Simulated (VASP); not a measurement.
# La3In: the relaxed cell at several levels

Aim: relax La3In at several levels and hold each cell against experiment. The levels: PBEsol, LDA, PBE, r2SCAN and PBEsol + D3(BJ). LASPH is on for some levels and off for others; the table marks which. The start is a cell from a database of measured crystal structures.

Program: VASP 6.6.1. Level of theory: PBEsol; plane waves and PAW (La, In_d), in the first sound run; inputs show where later runs differ. Results are calculated unless marked as measured.

Experimental background.

For La3In, cubic Cu3Au type (ground flux-grown single crystals), “Interstitial anionic electrons involved superconductivity and T-linear resistivity behavior in electride La3In” (2024, arxiv:2410.10443) gives, by powder X-ray diffraction: lattice constant a (cubic lattice parameter) 5.0785 ± 0.0003 Å [measurement temperature not stated; ground flux-grown crystals].

### Step 1. Set-up

Before any relaxation, the start is as follows. It takes space group Pm-3m (No. 221, cubic). The conventional cell has a = 5.085 Å, b = 5.085 Å, c = 5.085 Å, α = 90.00°, β = 90.00°, γ = 90.00°. La has 8 La at 3.60 Å and 4 In at 3.60 Å nearest. Nearest to In lie 12 La at 3.60 Å. Farther neighbours are not listed.

Structure file:

```
La In
1.0
     5.08540    0.00000    0.00000
     0.00000    5.08540    0.00000
     0.00000    0.00000    5.08540
La In
3 1
Direct
  0.00000 0.50000 0.50000
  0.50000 0.00000 0.50000
  0.50000 0.50000 0.00000
  0.00000 0.00000 0.00000
```

### Step 2. Relaxation with PBEsol

Properties are meant for the cell that this level of theory prefers, so cell and atoms are relaxed first (ISIF = 3) until forces and stress are small; EDIFFG sets the threshold. PBEsol restores the gradient expansion of exchange and is tuned for the cells of solids.

The input, INCAR:

```
SYSTEM = La3In
PREC = Accurate
ENCUT = 520
EDIFF = 1E-06
NELM = 100
ISMEAR = -1
SIGMA = 0.05
LREAL = .FALSE.
ALGO = Normal
GGA = PS
NBANDS = 29
LORBIT = 11
LWAVE = .FALSE.
LCHARG = .FALSE.
KPAR = 2
IBRION = 2
NSW = 60
ISIF = 3
EDIFFG = -0.01
```

The input, POSCAR:

```
La3In
1.0
    5.0854000000      0.0000000000      0.0000000000
    0.0000000000      5.0854000000      0.0000000000
    0.0000000000      0.0000000000      5.0854000000
La In
3 1
Direct
    0.0000000000      0.5000000000      0.5000000000
    0.5000000000      0.0000000000      0.5000000000
    0.5000000000      0.5000000000      0.0000000000
    0.0000000000      0.0000000000      0.0000000000
```

The input, KPOINTS:

```
Automatic mesh
0
Gamma
4 4 4
0 0 0
```

Potentials, in the order of the species: La and In_d (PBE family, release 64).

Launch:

```
$ mpirun -np 2 vasp_std
```

Output:

```text
[banner, memory and clock lines left out]
running    2 mpi-ranks, on    1 nodes
 distrk:  each k-point on    1 cores,    2 groups
 distr:  one band on    1 cores,    1 groups

 POSCAR found type information on POSCAR LaIn
 POSCAR found :  2 types and       4 ions
|                                                                             |
|               ----> ADVICE to this user running VASP <----                  |
|                                                                             |
|     You enforced a specific xc type in the INCAR file but a different       |
|     [... a line on the potential file left out ...]
|     I HOPE YOU KNOW WHAT YOU ARE DOING!                                     |
|                                                                             |

 LDA part: xc-table for (Slater+PW92), standard interpolation
 POSCAR, INCAR and KPOINTS ok, starting setup
 FFT: planning ... GRIDC
 FFT: planning ... GRID_SOFT
 FFT: planning ... GRID
 WAVECAR not read
 entering main loop
       N       E                     dE             d eps       ncg     rms          rms(c)
DAV:   1     0.582203733799E+03    0.58220E+03   -0.16591E+04   580   0.229E+03
DAV:   2     0.127664489863E+03   -0.45454E+03   -0.44301E+03   860   0.458E+02
DAV:   3     0.589607399314E+00   -0.12707E+03   -0.12454E+03   854   0.288E+02
DAV:   4    -0.177606499282E+02   -0.18350E+02   -0.17773E+02  1080   0.108E+02
DAV:   5    -0.200902740196E+02   -0.23296E+01   -0.22321E+01  1144   0.365E+01    0.586E+00
DAV:   6    -0.201932483241E+02   -0.10297E+00   -0.44531E+00   992   0.158E+01    0.250E+00
DAV:   7    -0.202231085018E+02   -0.29860E-01   -0.70685E-01  1152   0.695E+00    0.111E+00
DAV:   8    -0.202222335189E+02    0.87498E-03   -0.10168E-01  1152   0.254E+00    0.333E-01
DAV:   9    -0.202233521946E+02   -0.11187E-02   -0.19021E-02  1160   0.980E-01    0.104E-01
DAV:  10    -0.202239537341E+02   -0.60154E-03   -0.49099E-03  1128   0.487E-01    0.548E-02
DAV:  11    -0.202242125183E+02   -0.25878E-03   -0.19095E-03  1152   0.245E-01    0.222E-02
DAV:  12    -0.202242637805E+02   -0.51262E-04   -0.42531E-04   976   0.118E-01    0.232E-02
DAV:  13    -0.202243085018E+02   -0.44721E-04   -0.46337E-04   936   0.128E-01    0.110E-02
DAV:  14    -0.202243131889E+02   -0.46871E-05   -0.68694E-05   920   0.551E-02    0.394E-03
DAV:  15    -0.202243151975E+02   -0.20086E-05   -0.18803E-05   912   0.257E-02    0.162E-03
DAV:  16    -0.202243159191E+02   -0.72168E-06   -0.57017E-06   856   0.152E-02
   1 F= -.20224316E+02 E0= -.20189735E+02  d E =-.202243E+02
 curvature:   0.00 expect dE= 0.000E+00 dE for cont linesearch  0.000E+00
 trial: gam= 0.00000 g(F)=  0.000E+00 g(S)=  0.177E+00 ort = 0.000E+00 (trialstep = 0.100E+01)
 search vector abs. value=  0.177E+00
 bond charge predicted
       N       E                     dE             d eps       ncg     rms          rms(c)
DAV:   1    -0.224595154011E+02   -0.22352E+01   -0.65688E+01   640   0.776E+01    0.819E+00
DAV:   2    -0.207719484141E+02    0.16876E+01   -0.68289E+00   829   0.358E+01    0.360E+00
DAV:   3    -0.202857607544E+02    0.48619E+00   -0.23776E+00   749   0.140E+01    0.128E+00
DAV:   4    -0.202953501318E+02   -0.95894E-02   -0.23138E-01   991   0.425E+00    0.645E-01
DAV:   5    -0.202969370772E+02   -0.15869E-02   -0.28663E-02  1131   0.142E+00    0.337E-01
DAV:   6    -0.202987102520E+02   -0.17732E-02   -0.90768E-03  1043   0.582E-01    0.117E-01
DAV:   7    -0.202990141878E+02   -0.30394E-03   -0.14736E-03  1030   0.297E-01    0.999E-02
DAV:   8    -0.202994355060E+02   -0.42132E-03   -0.22693E-03  1067   0.304E-01    0.396E-02
DAV:   9    -0.202994475979E+02   -0.12092E-04   -0.34196E-04  1059   0.114E-01    0.205E-02
DAV:  10    -0.202994842696E+02   -0.36672E-04   -0.27951E-04  1008   0.100E-01    0.766E-03
DAV:  11    -0.202994898774E+02   -0.56077E-05   -0.67864E-05   998   0.472E-02    0.396E-03
DAV:  12    -0.202994910926E+02   -0.12152E-05   -0.67842E-06   792   0.225E-02    0.148E-03
DAV:  13    -0.202994911902E+02   -0.97567E-07   -0.53931E-07   456   0.105E-02
   2 F= -.20299491E+02 E0= -.20267797E+02  d E =-.751753E-01
 trial-energy change:   -0.075175  1 .order   -0.071091   -0.177287    0.035104
 step:   0.8495(harm=  0.8347)  dis= 0.00000  next Energy=   -20.302119 (dE=-0.778E-01)
 bond charge predicted
       N       E                     dE             d eps       ncg     rms          rms(c)
DAV:   1    -0.203511487216E+02   -0.51658E-01   -0.15452E+00   674   0.124E+01    0.120E+00
DAV:   2    -0.203126573974E+02    0.38491E-01   -0.15312E-01   879   0.577E+00    0.550E-01
DAV:   3    -0.203024027548E+02    0.10255E-01   -0.73877E-02   822   0.260E+00    0.208E-01
DAV:   4    -0.203022744940E+02    0.12826E-03   -0.59444E-03  1014   0.828E-01    0.101E-01
DAV:   5    -0.203021897373E+02    0.84757E-04   -0.69266E-04  1102   0.211E-01    0.550E-02
DAV:   6    -0.203021826833E+02    0.70540E-05   -0.11158E-04  1027   0.820E-02    0.276E-02
DAV:   7    -0.203021867545E+02   -0.40712E-05   -0.74272E-05  1072   0.492E-02    0.110E-02
DAV:   8    -0.203021890839E+02   -0.23294E-05   -0.13281E-05   926   0.275E-02    0.532E-03
DAV:   9    -0.203021900897E+02   -0.10058E-05   -0.10848E-05   830   0.222E-02    0.312E-03
DAV:  10    -0.203021897548E+02    0.33492E-06   -0.79760E-07   431   0.122E-02
   3 F= -.20302190E+02 E0= -.20270187E+02  d E =-.778738E-01
 curvature:  -0.41 expect dE=-0.121E-08 dE for cont linesearch -0.121E-08
 trial: gam=-0.00013 g(F)=  0.194E-65 g(S)=  0.292E-08 ort = 0.228E-04 (trialstep = 0.970E+00)
 search vector abs. value=  0.100E-09
 reached required accuracy - stopping structural energy minimisation
```

Run time: 1.8 min. Hardware: 2 MPI ranks of AMD EPYC 7R43, shared host; peak memory 0.46 GiB.

Lines that name or quote the potential files are left out of all logs, and their timing lines are given in words.

From OUTCAR (step 2):

```text
ion  position               nearest neighbor table
   1  0.000  0.500  0.500-   2 3.60   3 3.60   4 3.60   3 3.60   4 3.60   2 3.60   4 3.60   4 3.60
                             2 3.60   3 3.60   3 3.60   2 3.60
   2  0.500  0.000  0.500-   1 3.60   3 3.60   4 3.60   3 3.60   4 3.60   1 3.60   3 3.60   3 3.60
                             1 3.60   4 3.60   4 3.60   1 3.60
   3  0.500  0.500  0.000-   1 3.60   2 3.60   4 3.60   1 3.60   2 3.60   2 3.60   4 3.60   2 3.60
                             1 3.60   4 3.60   1 3.60   4 3.60
   4  0.000  0.000  0.000-   1 3.60   2 3.60   3 3.60   1 3.60   2 3.60   1 3.60   3 3.60   1 3.60
                             2 3.60   3 3.60   2 3.60   3 3.60

  LATTYP: Found a simple cubic cell.
 ALAT       =     5.0854000000

 Subroutine GETGRP returns: Found 48 space group operations
 (whereof 48 operations were pure point group operations)

The static configuration has the point symmetry O_h .

 Found     10 irreducible k-points:

   k-points           NKPTS =     10   k-points in BZ     NKDIM =     10   number of bands    NBANDS=     29

   dimension x,y,z NGX =    40 NGY =   40 NGZ =   40
   dimension x,y,z NGXF=    80 NGYF=   80 NGZF=   80

   ENCUT  =  520.0 eV  38.22 Ry    6.18 a.u.   9.46  9.46  9.46*2*pi/ulx,y,z

   NELECT =      46.0000    total number of electrons

 k-points in reciprocal lattice and weights: Automatic mesh
   0.00000000  0.00000000  0.00000000       0.016
   0.25000000  0.00000000  0.00000000       0.094
   0.50000000  0.00000000  0.00000000       0.047
   0.25000000  0.25000000  0.00000000       0.188
   0.50000000  0.25000000  0.00000000       0.188
   0.50000000  0.50000000  0.00000000       0.047
   0.25000000  0.25000000  0.25000000       0.125
   0.50000000  0.25000000  0.25000000       0.188
   0.50000000  0.50000000  0.25000000       0.094
   0.50000000  0.50000000  0.50000000       0.016

 average (electrostatic) potential at core
       1 -95.2211       2 -95.2211       3 -95.2211       4 -91.6325

 E-fermi :   8.6328

 k-point     1 :       0.0000    0.0000    0.0000
  band No.  band energies     occupation
    ...
     20       7.6982      2.00000
     21       7.6982      2.00000
     22       7.6993      2.00000
     23       7.6993      2.00000
     24       7.6993      2.00000
     25       9.5570      0.00000
     26       9.5570      0.00000
     27       9.5570      0.00000
     28      10.2474      0.00000
     29      10.6890      0.00000

 k-point     2 :       0.2500    0.0000    0.0000
  band No.  band energies     occupation
    ...
     20       7.0750      2.00000
     21       7.8356      2.00000
     22       7.8762      2.00000
     23       7.8762      2.00000
     24       8.3144      1.99658
     25       9.4517      0.00000
     26       9.4649      0.00000
     27       9.4649      0.00000
     28      10.0259      0.00000
     29      10.4375      0.00000

 k-point     3 :       0.5000    0.0000    0.0000
  band No.  band energies     occupation
    ...
     19       6.0669      2.00000
     20       7.4025      2.00000
     21       7.8946      2.00000
     22       7.8946      2.00000
     23       8.0069      1.99999
     24       9.3195      0.00000
     25       9.7533      0.00000
     26       9.8720      0.00000
     27       9.9781      0.00000
     28       9.9781      0.00000
    ...

  Total       -0.0002842     -0.0002842     -0.0002842      0.0000000      0.0000000     -0.0000000
  in kB       -0.0037086     -0.0037086     -0.0037086      0.0000000      0.0000000     -0.0000000
  external PRESSURE =      -0.0037086 kB  Pullay stress =       0.0000000 kB

  energy-cutoff  :      520.00
  volume of cell :      122.77
      direct lattice vectors                 reciprocal lattice vectors
     4.970071275  0.000000000  0.000000000     0.201204358 -0.000000000  0.000000000
     0.000000000  4.970071275  0.000000000    -0.000000000  0.201204358  0.000000000
    -0.000000000 -0.000000000  4.970071275    -0.000000000 -0.000000000  0.201204358

 POSITION                                       TOTAL-FORCE (eV/Angst)
 -----------------------------------------------------------------------------------
     -0.00000      2.48504      2.48504        -0.000000     -0.000000      0.000000
      2.48504     -0.00000      2.48504        -0.000000     -0.000000      0.000000
      2.48504      2.48504      0.00000         0.000000      0.000000      0.000000
      0.00000      0.00000      0.00000         0.000000      0.000000      0.000000
 -----------------------------------------------------------------------------------
    total drift:                                0.000000     -0.000000     -0.000000

  FREE ENERGIE OF THE ION-ELECTRON SYSTEM (eV)
  ---------------------------------------------------
  free  energy   TOTEN  =       -20.3021897548 eV

  energy  without entropy=      -20.2381834238  energy(sigma->0) =      -20.27018659

 reached required accuracy - stopping structural energy minimisation

 total charge
# of ion       s       p       d       f       tot
--------------------------------------------------
    1        2.079   5.540   0.959   0.101   8.679
    2        2.079   5.540   0.959   0.101   8.679
    3        2.079   5.540   0.959   0.101   8.679
    4        0.900   0.752   9.820   0.000  11.472
--------------------------------------------------
tot          7.138  17.373  12.698   0.302  37.510

[... 3 further parts left out ...]
```

The k-mesh is coarse for a metal. The PAW data sets were made with PBE, which is usual practice but a small mismatch for other functionals. The run keeps the 48 symmetry operations of its start, so it cannot find a distortion of lower symmetry.

The steps of the relaxation:

| step | energy less that of the first step (eV) | largest force (eV/Å) | pressure (GPa) | volume (Å³) |
| --- | --- | --- | --- | --- |
| 1 | 0.0000 | 0.0000 | -2.70 | 131.52 |
| 2 | -0.0752 | 0.0000 | 0.58 | 121.26 |
| 3 | -0.0779 | 0.0000 | 0.00 | 122.77 |

| conventional cell, symmetrised | before | after | change |
| --- | --- | --- | --- |
| a (Å) | 5.085 | 4.970 | -2.3 % |
| b (Å) | 5.085 | 4.970 | -2.3 % |
| c (Å) | 5.085 | 4.970 | -2.3 % |
| volume (Å³/atom) | 32.88 | 30.69 | -6.7 % |

The relaxed structure:

```cif
data_structure
_symmetry_space_group_name_H-M 'P 1'
_symmetry_Int_Tables_number 1
_cell_length_a 4.9701
_cell_length_b 4.9701
_cell_length_c 4.9701
_cell_angle_alpha 90.000
_cell_angle_beta 90.000
_cell_angle_gamma 90.000
_cell_volume 122.77
loop_
_atom_site_label
_atom_site_type_symbol
_atom_site_fract_x
_atom_site_fract_y
_atom_site_fract_z
_atom_site_occupancy
La1 La 0.00000 0.50000 0.50000 1
La2 La 0.50000 0.00000 0.50000 1
La3 La 0.50000 0.50000 0.00000 1
In4 In 0.00000 0.00000 0.00000 1
```

Numbers from this step:

```yaml
electrons: 46
bands: 29
irreducible_k_points: 10
symmetry_operations: 48
free_energy_toten: -20.30 eV
energy_at_zero_smearing: -20.27 eV
fermi_energy: 8.633 eV
pressure: -3.71e-4 GPa
metallic: yes
scf_cycles_over_all_ionic_steps: 39
```

It ends with forces that vanish by symmetry and a pressure of 0.00 GPa. The volume lies -6.7 % from that of the database's start, which holds the thermal and zero-point expansion of its experiment. The conventional cell has a = 4.970 Å.

[end of part 1 of 3]

[Lines on the potential files, build, host, timing and source positions are cut from VASP's logs without a mark.]

[Logs are printed without paths, hosts, clocks, repeated set-up lines and the standing remarks that a program may print on its own settings, such as how far it seeks lower states.]

[Hosts, paths, dates, database ids (printed as entryN), source tags and the programs' standing remarks are cut or masked in the printed files.]

[A measured line is paired with the nearest computed mode of its activity, which favours agreement.]

[In band tables of VASP the shares of atoms and orbitals are scaled to a sum of 1 inside the atoms' spheres.]
